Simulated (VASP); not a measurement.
# HgPd (P4/mmm) in VASP: notebook

Runs on HgPd. Level: PBEsol. Tasks: single point.

Everything below comes from runs of VASP 6.6.1. Logs are shortened: lines on timing, memory, paths and dates and some standing lists are left out, and cuts for length are marked.

## (1) The structure

The structure is tetragonal, space group P4/mmm (No. 123). Conventional cell: a = 2.979 Å, b = 2.979 Å, c = 3.704 Å, α = 90.00°, β = 90.00°, γ = 90.00°. Around Hg (site symmetry 4/mmm) lie 8 Pd at 2.81 Å and 4 Hg at 2.98 Å. Around Pd (site symmetry 4/mmm) lie 8 Hg at 2.81 Å and 4 Pd at 2.98 Å.

## (2) Single point, PBEsol

The input, INCAR:

```
SYSTEM = HgPd
PREC = Accurate
ENCUT = 520
EDIFF = 1E-6
ISMEAR = 0
SIGMA = 0.1
LREAL = .False.
LASPH = .True.
NELM = 80
ALGO = Fast
ISIF = 2
LWAVE = .False.
LCHARG = .True.
GGA = PS
LELF = .True.
LVHAR = .True.
NBANDS = 18
```

The input, KPOINTS:

```
regular mesh
0
Gamma
  14 14 12
  0 0 0
```

The input, POSCAR:

```
HgPd
1.0
    2.9791310426      0.0000000000      0.0000000000
    0.0000000000      2.9791310426      0.0000000000
    0.0000000000      0.0000000000      3.7044036123
Hg Pd
1 1
Direct
    0.0000000000      0.0000000000      0.0000000000
    0.5000000000      0.5000000000      0.5000000000
```

Potentials or basis: VASP PAW PBE potentials, release 64 (Hg, Pd).

Started as:

```
cat potpaw_PBE.64/Hg/POTCAR potpaw_PBE.64/Pd/POTCAR > POTCAR
mpirun -np 1 vasp_std > vasp.out
```

OUTCAR:

```text
SYSTEM = HgPd
   PREC = Accurate
   ENCUT = 520
   EDIFF = 1E-6
   ISMEAR = 0
   LREAL = .False.
   LASPH = .True.
   NELM = 80
   ISIF = 2
   GGA = PS

 ion  position               nearest neighbor table
   1  0.000  0.000  0.000-   2 2.81   2 2.81   2 2.81   2 2.81   2 2.81   2 2.81   2 2.81   2 2.81

   2  0.500  0.500  0.500-   1 2.81   1 2.81   1 2.81   1 2.81   1 2.81   1 2.81   1 2.81   1 2.81

  LATTYP: Found a simple tetragonal cell.
 ALAT       =     2.9791310426
 C/A-ratio  =     1.2434510464

  Lattice vectors:

 A1 = (   2.9791310426,   0.0000000000,   0.0000000000)
 A2 = (   0.0000000000,   2.9791310426,   0.0000000000)
 A3 = (   0.0000000000,   0.0000000000,   3.7044036123)

Analysis of symmetry for initial positions (statically):
=====================================================================
 Subroutine PRICEL returns:
 Original cell was already a primitive cell.

 Routine SETGRP: Setting up the symmetry group for a
 simple tetragonal supercell.

 Subroutine GETGRP returns: Found 16 space group operations
 (whereof 16 operations were pure point group operations)
 out of a pool of 16 trial point group operations.

The static configuration has the point symmetry D_4h.

Analysis of symmetry for dynamics (positions and initial velocities):
=====================================================================
 Subroutine PRICEL returns:
 Original cell was already a primitive cell.

 Routine SETGRP: Setting up the symmetry group for a
 simple tetragonal supercell.

 Subroutine GETGRP returns: Found 16 space group operations
 (whereof 16 operations were pure point group operations)
 out of a pool of 16 trial point group operations.

The dynamic configuration has the point symmetry D_4h.

 Subroutine INISYM returns: Found 16 space group operations
 (whereof 16 operations are pure point group operations),
 and found     1 'primitive' translations

----------------------------------------------------------------------------------------

                                     Primitive cell

  volume of cell :      32.8774

  direct lattice vectors                    reciprocal lattice vectors
     2.979131043  0.000000000  0.000000000     0.335668349  0.000000000  0.000000000
     0.000000000  2.979131043  0.000000000     0.000000000  0.335668349  0.000000000
     0.000000000  0.000000000  3.704403612     0.000000000  0.000000000  0.269948986

  length of vectors
     2.979131043  2.979131043  3.704403612     0.335668349  0.335668349  0.269948986

  position of ions in fractional coordinates (direct lattice)
     0.000000000  0.000000000  0.000000000
     0.500000000  0.500000000  0.500000000

  ion indices of the primitive-cell ions
   primitive index   ion index
                 1           1
                 2           2

----------------------------------------------------------------------------------------

 KPOINTS: regular mesh

Automatic generation of k-mesh.
 Grid dimensions read from file:
 generate k-points for:   14   14   12

 Generating k-lattice:

  Cartesian coordinates                     Fractional coordinates (reciprocal lattice)
     0.023976311  0.000000000  0.000000000     0.071428571  0.000000000  0.000000000
     0.000000000  0.023976311  0.000000000     0.000000000  0.071428571  0.000000000
     0.000000000  0.000000000  0.022495749     0.000000000  0.000000000  0.083333333

  Length of vectors
     0.023976311  0.023976311  0.022495749

  Shift w.r.t. Gamma in fractional coordinates (k-lattice)
     0.000000000  0.000000000  0.000000000

 Subroutine IBZKPT returns following result:
 ===========================================

 Found    252 irreducible k-points:

 Following reciprocal coordinates:
            Coordinates               Weight
  0.000000  0.000000  0.000000      1.000000
  0.071429  0.000000  0.000000      4.000000
  0.142857  0.000000  0.000000      4.000000
  0.214286  0.000000  0.000000      4.000000
  0.285714  0.000000  0.000000      4.000000
  0.357143  0.000000  0.000000      4.000000
[... 16 lines left out ...]
  0.285714  0.214286  0.000000      8.000000
  0.357143  0.214286  0.000000      8.000000
 [... further k-points ...]
   k-points           NKPTS =    252   k-points in BZ     NKDIM =    252   number of bands    NBANDS=     18
   number of dos      NEDOS =    301   number of ions     NIONS =      2
   total plane-waves  NPLWV =  16128
   dimension x,y,z NGX =    24 NGY =   24 NGZ =   28
   dimension x,y,z NGXF=    48 NGYF=   48 NGZF=   56
   ions per type =               1   1
   NGX,Y,Z   is equivalent  to a cutoff of  13.39, 13.39, 12.57 a.u.
   NGXF,Y,Z  is equivalent  to a cutoff of  26.79, 26.79, 25.13 a.u.
 SYSTEM =  HgPd
   PREC   = accura    normal or accurate (medium, high low for compatibility)
   ISTART =      0    job   : 0-new  1-cont  2-samecut
   ICHARG =      2    charge: 1-file 2-atom 10-const
   ISPIN  =      1    spin polarized calculation?
   LNONCOLLINEAR =      F non collinear calculations
   LSORBIT =      F    spin-orbit coupling
   LASPH  =      T    aspherical Exc in radial PAW
   ENCUT  =  520.0 eV  38.22 Ry    6.18 a.u.   5.54  5.54  6.89*2*pi/ulx,y,z
   NELM   =     80;   NELMIN=  2; NELMDL= -5     # of ELM steps
   EDIFF  = 0.1E-05   stopping-criterion for ELM
   LREAL  =      F    real-space projection
   EDIFFG = 0.1E-04   stopping-criterion for IOM
   NSW    =      0    number of steps for IOM
   IBRION =     -1    ionic relax: 0-MD 1-quasi-New 2-CG
   NFREE  =      0    steps in history (QN), initial steepest desc. (CG)
   ISIF   =      2    stress and relaxation
   ISYM   =      2    0-nonsym 1-usesym 2-fastsym
   POTIM  = 0.5000    time-step for ionic-motion
   TEBEG  =    0.0;   TEEND  =   0.0 temperature during run
   PSTRESS=    0.0 pullay stress
   NELECT =      22.0000    total number of electrons
   NUPDOWN=      -1.0000    fix difference up-down
   EMIN   =  10.00;   EMAX   =-10.00  energy-range for DOS
   EFERMI =   0.00;   METHOD = LEGACY
   ISMEAR =     0;   SIGMA  =   0.10  broadening in eV -4-tet -1-fermi 0-gaus
   EFERMI_NEDOS =   21; number of points for ismear=-14 and -15
   IALGO  =     68    algorithm
   IMIX   =      4    mixing-type and parameters
     AMIX     =   0.40;   BMIX     =  1.00
     AMIX_MAG =   1.60;   BMIX_MAG =  1.00
  volume/ion in A,a.u.               =      16.44       110.93
  Fermi-wavevector in a.u.,A,eV,Ry     =   1.431913  2.705923 27.897033  2.050374
  Thomas-Fermi vector in A             =   2.551598
   LORBIT       =      0    0 simple, 1 ext, 2 COOP (PROOUT), +10 PAW based schemes
   GGA     = PS    functional components
   LHFCALC =     F    Hartree Fock is set to
   AEXX    =    0.0000 exact exchange contribution
   IVDW    =     0    specifies the selected vdW correction
   LEPSILON=     F    determine dielectric tensor
   LRPA    =     F    only Hartree local field effects (RPA)
 non-spin polarized calculation
 RMM-DIIS sequential band-by-band and
 Gauss-broadening in eV      SIGMA  =   0.10
  energy-cutoff  :      520.00
  volume of cell :       32.88
 maximum number of plane-waves:       918
 NGX is ok and might be reduce to    24
   NGX = 11   NGY = 11   NGZ = 13

 number of electron      21.9999997 magnetization

 Free energy of the ion-electron system (eV)
  ---------------------------------------------------
  ext. energy  EPLUGINS =         0.00000000
  ---------------------------------------------------
  free energy    TOTEN  =        -6.96261625 eV

  energy without entropy =       -6.96051839  energy(sigma->0) =       -6.96156732

 E-fermi :   7.1836     XC(G=0): -12.9139

 val. band max:        7.1599624577   @ k =   0.4286   0.0714   0.4167
 cond. band min:       7.2021916759   @ k =   0.5000   0.0000   0.2500
 fundamental gap:      0.0422292182
 Fermi energy:         7.1836260178

 k-point     1 :       0.0000    0.0000    0.0000
  band No.  band energies     occupation
      1      -2.9098      2.00000
      2      -1.6248      2.00000
      3      -1.2993      2.00000
      4       0.1076      2.00000
      5       0.1076      2.00000
      6       0.6700      2.00000
[... 10 lines left out ...]
     17      22.7887      0.00000
     18      24.0942      0.00000

 k-point     2 :       0.0714    0.0000    0.0000
  band No.  band energies     occupation
      1      -2.8005      2.00000
      2      -1.5733      2.00000
      3      -1.2582      2.00000
      4       0.0698      2.00000
      5       0.1248      2.00000
      6       0.6351      2.00000
[... 10 lines left out ...]
     17      23.0043      0.00000
     18      24.3917      0.00000

 k-point     3 :       0.1429    0.0000    0.0000
  band No.  band energies     occupation
      1      -2.4919      2.00000
      2      -1.4191      2.00000
      3      -1.1318      2.00000
      4      -0.0348      2.00000
      5       0.1739      2.00000
      6       0.5388      2.00000
[... 10 lines left out ...]
     17      23.2341      0.00000
     18      24.1584      0.00000

 k-point     4 :       0.2143    0.0000    0.0000
  band No.  band energies     occupation
      1      -2.0636      2.00000
      2      -1.1552      2.00000
      3      -0.8971      2.00000
      4      -0.1826      2.00000
      5       0.2468      2.00000
      6       0.4027      2.00000
[... 10 lines left out ...]
     17      23.1194      0.00000
     18      23.1403      0.00000

 k-point     5 :       0.2857    0.0000    0.0000
  band No.  band energies     occupation
      1      -1.6806      2.00000
      2      -0.8450      2.00000
      3      -0.4075      2.00000
      4      -0.3421      2.00000
      5       0.2559      2.00000
      6       0.3311      2.00000
[... 10 lines left out ...]
     17      22.3939      0.00000
     18      22.9845      0.00000

 k-point     6 :       0.3571    0.0000    0.0000
  band No.  band energies     occupation
      1      -1.4365      2.00000
      2      -0.6008      2.00000
      3      -0.4821      2.00000
      4       0.1271      2.00000
      5       0.4103      2.00000
      6       0.4253      2.00000
[... 10 lines left out ...]
     17      21.0818      0.00000
     18      22.8752      0.00000

 k-point     7 :       0.4286    0.0000    0.0000
  band No.  band energies     occupation
      1      -1.3016      2.00000
      2      -0.5768      2.00000
      3      -0.4351      2.00000
      4       0.0399      2.00000
      5       0.4671      2.00000
      6       1.4025      2.00000
[... 10 lines left out ...]
     17      21.5746      0.00000
     18      22.8938      0.00000

 k-point     8 :       0.5000    0.0000    0.0000
  band No.  band energies     occupation
      1      -1.2573      2.00000
      2      -0.6103      2.00000
      3      -0.3754      2.00000
      4       0.0091      2.00000
      5       0.4878      2.00000
      6       2.0117      2.00000
[... 10 lines left out ...]
     17      22.7541      0.00000
     18      23.0914      0.00000
[... 229 lines left out ...]
     17      21.1816      0.00000
     18      21.9623      0.00000

 k-point    20 :       0.4286    0.1429    0.0000
  band No.  band energies     occupation
      1      -0.8766      2.00000
      2      -0.6659      2.00000
      3      -0.5222      2.00000
      4      -0.4352      2.00000
      5       0.0784      2.00000
      6       1.9591      2.00000
[... 10 lines left out ...]
     17      19.6538      0.00000
     18      20.8091      0.00000

 k-point    21 :       0.5000    0.1429    0.0000
  band No.  band energies     occupation
      1      -0.8125      2.00000
      2      -0.7011      2.00000
      3      -0.5172      2.00000
      4      -0.4476      2.00000
      5       0.0757      2.00000
      6       2.7264      2.00000
[... 10 lines left out ...]
     17      19.1192      0.00000
     18      20.1316      0.00000

 k-point    22 :       0.2143    0.2143    0.0000
  band No.  band energies     occupation
      1      -1.2305      2.00000
      2      -0.7841      2.00000
      3      -0.7280      2.00000
      4      -0.3659      2.00000
      5      -0.0259      2.00000
      6       0.2530      2.00000
[... 10 lines left out ...]
     17      23.0389      0.00000
     18      24.0067      0.00000

 k-point    23 :       0.2857    0.2143    0.0000
  band No.  band energies     occupation
      1      -0.9863      2.00000
      2      -0.7044      2.00000
      3      -0.5114      2.00000
      4      -0.4382      2.00000
      5      -0.1318      2.00000
      6       0.5379      2.00000
[... 10 lines left out ...]
     17      21.7680      0.00000
     18      22.6259      0.00000

 k-point    24 :       0.3571    0.2143    0.0000
  band No.  band energies     occupation
      1      -0.9083      2.00000
      2      -0.6561      2.00000
      3      -0.6291      2.00000
      4      -0.3302      2.00000
      5      -0.2084      2.00000
      6       1.3391      2.00000
[... 10 lines left out ...]
     17      20.5538      0.00000
     18      21.1519      0.00000

 [... further k-points ...]
[... 5 lines left out ...]
  --------------------------------------------------------------------------------------
  -------------------------------------------------------------------------------------
  Total        1.2257057      1.2257057      1.2526027      0.0000000     -0.0000000      0.0000000
  in kB       59.7309287     59.7309287     61.0416717      0.0000000     -0.0000000      0.0000000
  external PRESSURE =      60.1678430 kB  Pullay stress =       0.0000000 kB

 VOLUME and BASIS-vectors are now :
 -----------------------------------------------------------------------------
  energy-cutoff  :      520.00
  volume of cell :       32.88
      direct lattice vectors                 reciprocal lattice vectors
     2.979131043  0.000000000  0.000000000     0.335668349  0.000000000  0.000000000
     0.000000000  2.979131043  0.000000000     0.000000000  0.335668349  0.000000000
     0.000000000  0.000000000  3.704403612     0.000000000  0.000000000  0.269948986

 POSITION                                       TOTAL-FORCE (eV/Angst)
 -----------------------------------------------------------------------------------
      0.00000      0.00000      0.00000         0.000000      0.000000      0.000000
      1.48957      1.48957      1.85220         0.000000      0.000000      0.000000
 -----------------------------------------------------------------------------------
    total drift:                                0.000000      0.000000     -0.000000

  FREE ENERGIE OF THE ION-ELECTRON SYSTEM (eV)
  ---------------------------------------------------
  free  energy   TOTEN  =        -6.9626162547 eV

  energy  without entropy=       -6.9605183916  energy(sigma->0) =       -6.96156732
```

It took 2 min on 1 thread of Intel Xeon Platinum 8259CL at 2.50GHz (Skylake/Cascade Lake), shared host; peak memory 0.27 GiB.

What came out:

```yaml
Free_energy: -6.9626 eV
Pressure: 6.0 GPa
Band_gap_on_the_k_mesh: none (metal or under the smearing width)
```

Caveat: the PAW data sets were made with another functional, which shifts forces and pressure a little. Spin-orbit coupling is left out, which matters for the levels of Hg.

## (3) Single point, PBEsol

This run uses another cell than the first one, of 16.95 Å³/atom, 1.031 times its volume.

The input, INCAR:

```
PREC = Accurate ; ENCUT = 520
EDIFF = 1E-6 ; ISMEAR = 0
SIGMA = 0.1 ; LREAL = False
LASPH = True ; NELM = 100
ALGO = Fast ; ISIF = 2
LWAVE = False ; LCHARG = True
GGA = PS ; LELF = True
LVHAR = True ; NBANDS = 18
```

The input, KPOINTS:

```
Automatic mesh
0
Gamma
  14 14 12
```

The input, POSCAR:

```
HgPd
1.0
    3.0095324387      0.0000000000      0.0000000000
    0.0000000000      3.0095324387      0.0000000000
    0.0000000000      0.0000000000      3.7422062601
Hg Pd
1 1
Direct
    0.0000000000      0.0000000000      0.0000000000
    0.5000000000      0.5000000000      0.5000000000
```

Potentials or basis: VASP PAW PBE potentials, release 64 (Hg, Pd).

Started as:

```
cat potpaw_PBE.64/Hg/POTCAR potpaw_PBE.64/Pd/POTCAR > POTCAR
mpirun -np 1 vasp_std > vasp.out
```

OUTCAR:

```text
PREC = Accurate
   ENCUT = 520
   EDIFF = 1E-6
   ISMEAR = 0
   LREAL = False
   LASPH = True
   NELM = 100
   ISIF = 2
   GGA = PS

 ion  position               nearest neighbor table
   1  0.000  0.000  0.000-   2 2.83   2 2.83   2 2.83   2 2.83   2 2.83   2 2.83   2 2.83   2 2.83

   2  0.500  0.500  0.500-   1 2.83   1 2.83   1 2.83   1 2.83   1 2.83   1 2.83   1 2.83   1 2.83

  LATTYP: Found a simple tetragonal cell.
 ALAT       =     3.0095324387
 C/A-ratio  =     1.2434510464

  Lattice vectors:

[... 194 lines left out ...]
      5      -0.1847      2.00000
      6       0.3336      2.00000
[... 481 lines left out ...]
      5      -0.4800      2.00000
      6       1.0575      2.00000
[... 10 lines left out ...]
     17      19.9379      0.00000
     18      20.4548      0.00000

 [... further k-points ...]
[... 5 lines left out ...]
  --------------------------------------------------------------------------------------
  -------------------------------------------------------------------------------------
  Total        0.1946931      0.1946931      0.2197033      0.0000000      0.0000000      0.0000000
  in kB        9.2031244      9.2031244     10.3853537      0.0000000      0.0000000      0.0000000
  external PRESSURE =       9.5972008 kB  Pullay stress =       0.0000000 kB

 VOLUME and BASIS-vectors are now :
 -----------------------------------------------------------------------------
  energy-cutoff  :      520.00
  volume of cell :       33.89
      direct lattice vectors                 reciprocal lattice vectors
     3.009532439  0.000000000  0.000000000     0.332277528  0.000000000  0.000000000
     0.000000000  3.009532439  0.000000000     0.000000000  0.332277528  0.000000000
     0.000000000  0.000000000  3.742206260     0.000000000  0.000000000  0.267222042

 POSITION                                       TOTAL-FORCE (eV/Angst)
 -----------------------------------------------------------------------------------
      0.00000      0.00000      0.00000         0.000000      0.000000      0.000000
      1.50477      1.50477      1.87110         0.000000      0.000000      0.000000
 -----------------------------------------------------------------------------------
    total drift:                                0.000000      0.000000     -0.000000

  FREE ENERGIE OF THE ION-ELECTRON SYSTEM (eV)
  ---------------------------------------------------
  free  energy   TOTEN  =        -6.9853302152 eV

  energy  without entropy=       -6.9829662392  energy(sigma->0) =       -6.98414823
```

OSZICAR:

```text
N       E                     dE             d eps       ncg     rms          rms(c)
DAV:   1     0.150431042629E+03    0.15043E+03   -0.11870E+04  9320   0.122E+03
DAV:   2    -0.434779301827E+01   -0.15478E+03   -0.14626E+03  9404   0.298E+02
DAV:   3    -0.736749879604E+01   -0.30197E+01   -0.30094E+01 10392   0.472E+01
DAV:   4    -0.738070119608E+01   -0.13202E-01   -0.13201E-01 10140   0.280E+00
DAV:   5    -0.738087061463E+01   -0.16942E-03   -0.16942E-03 10030   0.361E-01    0.988E+00
RMM:   6    -0.703729738816E+01    0.34357E+00   -0.51148E-01  9117   0.566E+00    0.739E+00
RMM:   7    -0.699566416913E+01    0.41633E-01   -0.96232E-02  9387   0.233E+00    0.293E+00
RMM:   8    -0.698724937173E+01    0.84148E-02   -0.16018E-02  9512   0.861E-01    0.104E+00
RMM:   9    -0.698534361468E+01    0.19058E-02   -0.37916E-03  9752   0.595E-01    0.905E-02
RMM:  10    -0.698532713702E+01    0.16478E-04   -0.13089E-04 10133   0.992E-02    0.271E-02
RMM:  11    -0.698532954080E+01   -0.24038E-05   -0.21750E-05 10476   0.333E-02    0.819E-03
RMM:  12    -0.698533021518E+01   -0.67438E-06   -0.44951E-06  8628   0.161E-02
   1 F= -.69853302E+01 E0= -.69841482E+01  d E =-.236398E-02
```

Run time: 2.2 min. Hardware: 1 thread of Intel Xeon Platinum 8259CL at 2.50GHz (Skylake/Cascade Lake), shared host; peak memory 0.27 GiB.

What came out:

```yaml
Free_energy: -6.9853 eV
Pressure: 1.0 GPa
Band_gap_on_the_k_mesh: none (metal or under the smearing width)
```

Caveat: the PAW data sets were made with another functional, which shifts forces and pressure a little. The run has no spin-orbit coupling, so splittings on Hg are missing.

[end of part 1 of 2]
